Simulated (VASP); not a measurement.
# Cs2NaTlBr6 (Fm-3m) in VASP: notebook

The runs below take Cs2NaTlBr6 through single point, with PBEsol+D4.

All numbers are computed with VASP 6.6.1; they aren't measurements. Logs are shortened: lines on timing, memory, paths and dates and some standing lists are left out, and cuts for length are marked.

### Step 1. The cell of the first run

Symmetry: Fm-3m, No. 225, cubic system. The conventional cell has a = 11.089 Å, b = 11.089 Å, c = 11.089 Å, α = 90.00°, β = 90.00°, γ = 90.00°. Within 5.1 Å of Cs (site symmetry -43m) lie 12 Br at 3.92 Å and 4 Na at 4.80 Å and 4 Tl at 4.80 Å. Within 3.7 Å of Na (site symmetry m-3m) lie 6 Br at 2.82 Å. Within 3.6 Å of Tl (site symmetry m-3m) lie 6 Br at 2.72 Å. Within 3.6 Å of Br (site symmetry 4mm) lie 1 Tl at 2.72 Å and 1 Na at 2.82 Å.

### Step 2. Single point, PBEsol+D4

Input file INCAR:

```
SYSTEM = Cs2NaTlBr6
PREC = Accurate
ENCUT = 500
EDIFF = 1E-6
ISMEAR = 0
SIGMA = 0.01
LREAL = .False.
LASPH = .True.
NELM = 120
ALGO = Normal
ISIF = 2
LWAVE = .False.
LCHARG = .False.
GGA = PS
IVDW = 13
NBANDS = 51
GGA_COMPAT = .False.
```

Input file KPOINTS:

```
regular mesh
0
Gamma
  3 3 3
  0 0 0
```

Input file POSCAR:

```
Cs2NaTlBr6
1.0
   -0.0000000490      5.5443803024      5.5443802044
    5.5443800574      0.0000000980      5.5443800574
    5.5443802044      5.5443803024     -0.0000000490
Cs Na Tl Br
2 1 1 6
Direct
    0.7500000050      0.7500000092      0.7500000050
    0.2499999950      0.2499999908      0.2499999950
    0.5000000000      0.5000000000      0.5000000000
    0.0000000000      0.0000000000      0.0000000000
    0.7545192439      0.2454807151      0.2454807539
    0.2454807539      0.2454807151      0.7545192439
    0.2454807561      0.7545192849      0.7545192461
    0.2454807416      0.7545191965      0.2454807416
    0.7545192584      0.2454808035      0.7545192584
    0.7545192461      0.7545192849      0.2454807561
```

Potentials or basis: VASP PAW PBE potentials, release 64 (Cs_sv, Na_pv, Tl_d, Br).

Launch:

```console
cat potpaw_PBE.64/Cs_sv/POTCAR potpaw_PBE.64/Na_pv/POTCAR potpaw_PBE.64/Tl_d/POTCAR potpaw_PBE.64/Br/POTCAR > POTCAR
mpirun -np 1 vasp_std > vasp.out
```

OUTCAR:

```text
SYSTEM = Cs2NaTlBr6
   PREC = Accurate
   ENCUT = 500
   EDIFF = 1E-6
   ISMEAR = 0
   LREAL = .False.
   LASPH = .True.
   NELM = 120
   ISIF = 2
   GGA = PS
   IVDW = 13

 ion  position               nearest neighbor table
   1  0.750  0.750  0.750-
   2  0.250  0.250  0.250-
   3  0.500  0.500  0.500-
   4  0.000  0.000  0.000-   5 2.72   7 2.72   6 2.72  10 2.72   9 2.72   8 2.72
   5  0.755  0.245  0.245-   4 2.72
   6  0.245  0.245  0.755-   4 2.72
   7  0.245  0.755  0.755-   4 2.72
   8  0.245  0.755  0.245-   4 2.72
   9  0.755  0.245  0.755-   4 2.72
  10  0.755  0.755  0.245-   4 2.72

  LATTYP: Found a face centered cubic cell.
 ALAT       =    11.0887601148

  Lattice vectors:

 A1 = (  -0.0000000490,   5.5443803024,   5.5443802044)
 A2 = (   5.5443800574,   0.0000000980,   5.5443800574)
 A3 = (   5.5443802044,   5.5443803024,  -0.0000000490)

Analysis of symmetry for initial positions (statically):
=====================================================================
 Subroutine PRICEL returns:
 Original cell was already a primitive cell.

 Routine SETGRP: Setting up the symmetry group for a
 face centered cubic supercell.

 Subroutine GETGRP returns: Found 48 space group operations
 (whereof 48 operations were pure point group operations)
 out of a pool of 48 trial point group operations.

The static configuration has the point symmetry O_h .

Analysis of symmetry for dynamics (positions and initial velocities):
=====================================================================
 Subroutine PRICEL returns:
 Original cell was already a primitive cell.

 Routine SETGRP: Setting up the symmetry group for a
 face centered cubic supercell.

 Subroutine GETGRP returns: Found 48 space group operations
 (whereof 48 operations were pure point group operations)
 out of a pool of 48 trial point group operations.

The dynamic configuration has the point symmetry O_h .

 Subroutine INISYM returns: Found 48 space group operations
 (whereof 48 operations are pure point group operations),
 and found     1 'primitive' translations

----------------------------------------------------------------------------------------

                                     Primitive cell

  volume of cell :     340.8702

  direct lattice vectors                    reciprocal lattice vectors
    -0.000000049  5.544380302  5.544380204    -0.090181406  0.090181405  0.090181404
     5.544380057  0.000000098  5.544380057     0.090181409 -0.090181406  0.090181409
     5.544380204  5.544380302 -0.000000049     0.090181404  0.090181405 -0.090181406

  length of vectors
     7.840937749  7.840937472  7.840937749     0.156198775  0.156198781  0.156198775

  position of ions in fractional coordinates (direct lattice)
     0.750000005  0.750000009  0.750000005
     0.249999995  0.249999991  0.249999995
     0.500000000  0.500000000  0.500000000
     0.000000000  0.000000000  0.000000000
     0.754519244  0.245480715  0.245480754
     0.245480754  0.245480715  0.754519244
     0.245480756  0.754519285  0.754519246
     0.245480742  0.754519196  0.245480742
     0.754519258  0.245480804  0.754519258
     0.754519246  0.754519285  0.245480756

  ion indices of the primitive-cell ions
   primitive index   ion index
                 1           1
                 2           2
                 3           3
                 4           4
                 5           5
                 6           6
                 7           7
                 8           8
                 9           9
                10          10

----------------------------------------------------------------------------------------

 KPOINTS: regular mesh

Automatic generation of k-mesh.
 Grid dimensions read from file:
 generate k-points for:    3    3    3

 Generating k-lattice:

  Cartesian coordinates                     Fractional coordinates (reciprocal lattice)
    -0.030060469  0.030060468  0.030060468     0.333333333  0.000000000  0.000000000
     0.030060470 -0.030060469  0.030060470     0.000000000  0.333333333  0.000000000
     0.030060468  0.030060468 -0.030060469     0.000000000  0.000000000  0.333333333

  Length of vectors
     0.052066258  0.052066260  0.052066258

  Shift w.r.t. Gamma in fractional coordinates (k-lattice)
     0.000000000  0.000000000  0.000000000

 Subroutine IBZKPT returns following result:
 ===========================================

 Found      4 irreducible k-points:

 Following reciprocal coordinates:
            Coordinates               Weight
  0.000000  0.000000  0.000000      1.000000
  0.333333  0.000000  0.000000      8.000000
  0.333333  0.333333 -0.000000      6.000000
 -0.333333  0.333333 -0.000000     12.000000
   k-points           NKPTS =      4   k-points in BZ     NKDIM =      4   number of bands    NBANDS=     51
   number of dos      NEDOS =    301   number of ions     NIONS =     10
   total plane-waves  NPLWV = 216000
   dimension x,y,z NGX =    60 NGY =   60 NGZ =   60
   dimension x,y,z NGXF=   120 NGYF=  120 NGZF=  120
   ions per type =               2   1   1   6
   NGX,Y,Z   is equivalent  to a cutoff of  12.72, 12.72, 12.72 a.u.
   NGXF,Y,Z  is equivalent  to a cutoff of  25.44, 25.44, 25.44 a.u.
 SYSTEM =  Cs2NaTlBr6
   PREC   = accura    normal or accurate (medium, high low for compatibility)
   ISTART =      0    job   : 0-new  1-cont  2-samecut
   ICHARG =      2    charge: 1-file 2-atom 10-const
   ISPIN  =      1    spin polarized calculation?
   LNONCOLLINEAR =      F non collinear calculations
   LSORBIT =      F    spin-orbit coupling
   LASPH  =      T    aspherical Exc in radial PAW
   ENCUT  =  500.0 eV  36.75 Ry    6.06 a.u.  14.30 14.30 14.30*2*pi/ulx,y,z
   NELM   =    120;   NELMIN=  2; NELMDL= -5     # of ELM steps
   EDIFF  = 0.1E-05   stopping-criterion for ELM
   LREAL  =      F    real-space projection
   EDIFFG = 0.1E-04   stopping-criterion for IOM
   NSW    =      0    number of steps for IOM
   IBRION =     -1    ionic relax: 0-MD 1-quasi-New 2-CG
   NFREE  =      0    steps in history (QN), initial steepest desc. (CG)
   ISIF   =      2    stress and relaxation
   ISYM   =      2    0-nonsym 1-usesym 2-fastsym
   POTIM  = 0.5000    time-step for ionic-motion
   TEBEG  =    0.0;   TEEND  =   0.0 temperature during run
   PSTRESS=    0.0 pullay stress
   NELECT =      80.0000    total number of electrons
   NUPDOWN=      -1.0000    fix difference up-down
   EMIN   =  10.00;   EMAX   =-10.00  energy-range for DOS
   EFERMI =   0.00;   METHOD = LEGACY
   ISMEAR =     0;   SIGMA  =   0.01  broadening in eV -4-tet -1-fermi 0-gaus
   EFERMI_NEDOS =   21; number of points for ismear=-14 and -15
   IALGO  =     38    algorithm
   IMIX   =      4    mixing-type and parameters
     AMIX     =   0.40;   BMIX     =  1.00
     AMIX_MAG =   1.60;   BMIX_MAG =  1.00
  volume/ion in A,a.u.               =      34.09       230.03
  Fermi-wavevector in a.u.,A,eV,Ry     =   1.009815  1.908274 13.874220  1.019726
  Thomas-Fermi vector in A             =   2.142766
   LORBIT       =      0    0 simple, 1 ext, 2 COOP (PROOUT), +10 PAW based schemes
   GGA     = PS    functional components
   LHFCALC =     F    Hartree Fock is set to
   AEXX    =    0.0000 exact exchange contribution
   IVDW    =    13    specifies the selected vdW correction
   LEPSILON=     F    determine dielectric tensor
   LRPA    =     F    only Hartree local field effects (RPA)
 non-spin polarized calculation
 Gauss-broadening in eV      SIGMA  =   0.01
  energy-cutoff  :      500.00
  volume of cell :      340.87
 maximum number of plane-waves:      8682
 NGX is ok and might be reduce to    60
   NGX = 29   NGY = 29   NGZ = 29

 number of electron      80.0000008 magnetization

 Free energy of the ion-electron system (eV)
  ---------------------------------------------------
  ext. energy  EPLUGINS =         0.00000000
  ---------------------------------------------------
  free energy    TOTEN  =       -29.46783020 eV

  energy without entropy =      -29.46783020  energy(sigma->0) =      -29.46783020

 E-fermi :   0.0072     XC(G=0):  -8.2988

 val. band max:       -0.1084668804   @ k =   0.0000   0.0000   0.0000
 cond. band min:       0.7873071989   @ k =   0.0000   0.0000   0.0000
 fundamental gap:      0.8957740793
 Fermi energy:         0.0072058006

 k-point     1 :       0.0000    0.0000    0.0000
  band No.  band energies     occupation
      1     -21.9559      2.00000
      2     -21.9559      2.00000
      3     -21.9559      2.00000
      4     -19.6249      2.00000
      5     -19.6165      2.00000
      6     -13.6249      2.00000
[... 43 lines left out ...]
     50       6.3896      0.00000
     51       6.3896      0.00000

 k-point     2 :       0.3333    0.0000    0.0000
  band No.  band energies     occupation
      1     -21.9559      2.00000
      2     -21.9559      2.00000
      3     -21.9559      2.00000
      4     -19.6224      2.00000
      5     -19.6182      2.00000
      6     -13.5552      2.00000
[... 43 lines left out ...]
     50       7.0627      0.00000
     51       7.1307      0.00000

 k-point     3 :       0.3333    0.3333   -0.0000
  band No.  band energies     occupation
      1     -21.9559      2.00000
      2     -21.9559      2.00000
      3     -21.9559      2.00000
      4     -19.6222      2.00000
      5     -19.6181      2.00000
      6     -13.5457      2.00000
[... 43 lines left out ...]
     50       7.1490      0.00000
     51       7.4353      0.00000

 k-point     4 :      -0.3333    0.3333   -0.0000
  band No.  band energies     occupation
      1     -21.9559      2.00000
      2     -21.9559      2.00000
      3     -21.9559      2.00000
      4     -19.6201      2.00000
      5     -19.6200      2.00000
      6     -13.5027      2.00000
[... 43 lines left out ...]
     50       7.1513      0.00000
     51       7.6075      0.00000

------------------------ aborting loop because EDIFF is reached ----------------------------------------

  DFT-D4 for vdW energy calculation

  Edisp (eV):   -1.10830

  FORCE on cell =-STRESS in cart. coord.  units (eV):
  Direction    XX          YY          ZZ          XY          YZ          ZX
  --------------------------------------------------------------------------------------
  -------------------------------------------------------------------------------------
  Total       0.05733     0.05733     0.05733     0.00000     0.00000    -0.00000
  in kB       0.26946     0.26946     0.26946     0.00000     0.00000    -0.00000
  external pressure =        0.27 kB  Pullay stress =        0.00 kB

 VOLUME and BASIS-vectors are now :
 -----------------------------------------------------------------------------
  energy-cutoff  :      500.00
  volume of cell :      340.87
      direct lattice vectors                 reciprocal lattice vectors
    -0.000000049  5.544380302  5.544380204    -0.090181406  0.090181405  0.090181404
     5.544380057  0.000000098  5.544380057     0.090181409 -0.090181406  0.090181409
     5.544380204  5.544380302 -0.000000049     0.090181404  0.090181405 -0.090181406

 POSITION                                       TOTAL-FORCE (eV/Angst)
 -----------------------------------------------------------------------------------
      8.31657      8.31657      8.31657        -0.000000     -0.000000      0.000000
      2.77219      2.77219      2.77219        -0.000000     -0.000000     -0.000000
      5.54438      5.54438      5.54438        -0.000000     -0.000000     -0.000000
      0.00000      0.00000      0.00000        -0.000000     -0.000000      0.000000
      2.72208      5.54438      5.54438         0.008201      0.000000     -0.000000
      5.54438      5.54438      2.72208        -0.000000      0.000000      0.008201
      8.36668      5.54438      5.54438        -0.008201     -0.000000      0.000000
      5.54438      2.72208      5.54438         0.000000      0.008201      0.000000
      5.54438      8.36668      5.54438        -0.000000     -0.008201     -0.000000
      5.54438      5.54438      8.36668         0.000000     -0.000000     -0.008201
 -----------------------------------------------------------------------------------
    total drift:                               -0.000000      0.000000      0.000000

  FREE ENERGIE OF THE ION-ELECTRON SYSTEM (eV)
  ---------------------------------------------------
  free  energy   TOTEN  =       -30.5761309600 eV

  energy  without entropy=      -30.5761309600  energy(sigma->0) =      -30.57613096
```

It took 1.9 min on 1 thread of Intel Xeon 8481C, shared host; peak memory 0.54 GiB.

Results:

| Quantity | Value |
| --- | --- |
| Free energy | -30.5761 eV |
| Pressure | 0.0 GPa |
| Largest force | 0.008 eV/Å |
| Band gap on the k mesh | 0.90 eV |
| Dispersion energy per atom | -0.111 eV |

Forces in eV/Å, atoms in the order of the input:
```
Cs   0.000  0.000  0.000
Cs   0.000  0.000  0.000
Na   0.000  0.000  0.000
Tl   0.000  0.000  0.000
Br   0.008  0.000  0.000
Br   0.000  0.000  0.008
Br  -0.008  0.000  0.000
Br   0.000  0.008  0.000
Br   0.000 -0.008  0.000
Br   0.000  0.000 -0.008
```

Levels at points of the mesh, in eV from the valence-band top:
```csv
k point,band 38,band 39,band 40,band 41,band 42,band 43
"(0.00, 0.00, 0.00)",0.00,0.00,0.00,0.90,4.83,5.32
```

Caveat: the PAW data sets were made with another functional, which shifts forces and pressure a little; spin-orbit coupling is left out, which moves the levels of the heavy elements.

### Step 3. Single point, PBEsol+D4

This run uses another cell than the first one, of 37.93 Å³/atom.

Input file INCAR:

```
PREC = Accurate
ENCUT = 500
EDIFF = 1E-6
ISMEAR = 0
SIGMA = 0.01
LREAL = False
LASPH = True
NELM = 120
ALGO = Normal
ISIF = 2
LWAVE = False
LCHARG = False
GGA = PS
IVDW = 13
NBANDS = 51
GGA_COMPAT = False
```

Input file KPOINTS:

```
regular mesh
0
Gamma
  3 3 3
```

Input file POSCAR:

```
Cs2NaTlBr6
1.0
    0.0000000000      5.7454600000      5.7454600000
    5.7454600000      0.0000000000      5.7454600000
    5.7454600000      5.7454600000      0.0000000000
Cs Na Tl Br
2 1 1 6
Direct
    0.7500000000      0.7500000000      0.7500000000
    0.2500000000      0.2500000000      0.2500000000
    0.5000000000      0.5000000000      0.5000000000
    0.0000000000      0.0000000000      0.0000000000
    0.7569600000      0.2430400000      0.2430400000
    0.2430400000      0.2430400000      0.7569600000
    0.2430400000      0.7569600000      0.7569600000
    0.2430400000      0.7569600000      0.2430400000
    0.7569600000      0.2430400000      0.7569600000
    0.7569600000      0.7569600000      0.2430400000
```

Potentials or basis: VASP PAW PBE potentials, release 64 (Cs_sv, Na_pv, Tl_d, Br).

Launch:

```console
cat potpaw_PBE.64/Cs_sv/POTCAR potpaw_PBE.64/Na_pv/POTCAR potpaw_PBE.64/Tl_d/POTCAR potpaw_PBE.64/Br/POTCAR > POTCAR
mpirun -np 1 vasp_std > vasp.out
```

It took 1.8 min on 1 thread of Intel Xeon 8481C, shared host; peak memory 0.55 GiB.

The run converged. Its results:

```yaml
Free_energy: -30.3678 eV
Pressure: -1.7 GPa
Largest_force: 0.166 eV/Å
Band_gap_on_the_k_mesh: 0.74 eV
Dispersion_energy_per_atom: -0.099 eV
```

Forces on the atoms (eV/Å):
```
Cs   0.000  0.000  0.000
Cs   0.000  0.000  0.000
Na   0.000  0.000  0.000
Tl   0.000  0.000  0.000
Br  -0.166  0.000  0.000
Br   0.000  0.000 -0.166
Br   0.166  0.000  0.000
Br   0.000 -0.166  0.000
Br   0.000  0.166  0.000
Br   0.000  0.000  0.166
```

Levels at points of the mesh, in eV from the valence-band top:
```csv
k point,band 38,band 39,band 40,band 41,band 42,band 43
"(0.00, 0.00, 0.00)",0.00,0.00,0.00,0.74,4.67,5.24
```

Caveat: the PAW data sets were made with another functional, which shifts forces and pressure a little; spin-orbit coupling is left out, which moves the levels of the heavy elements.
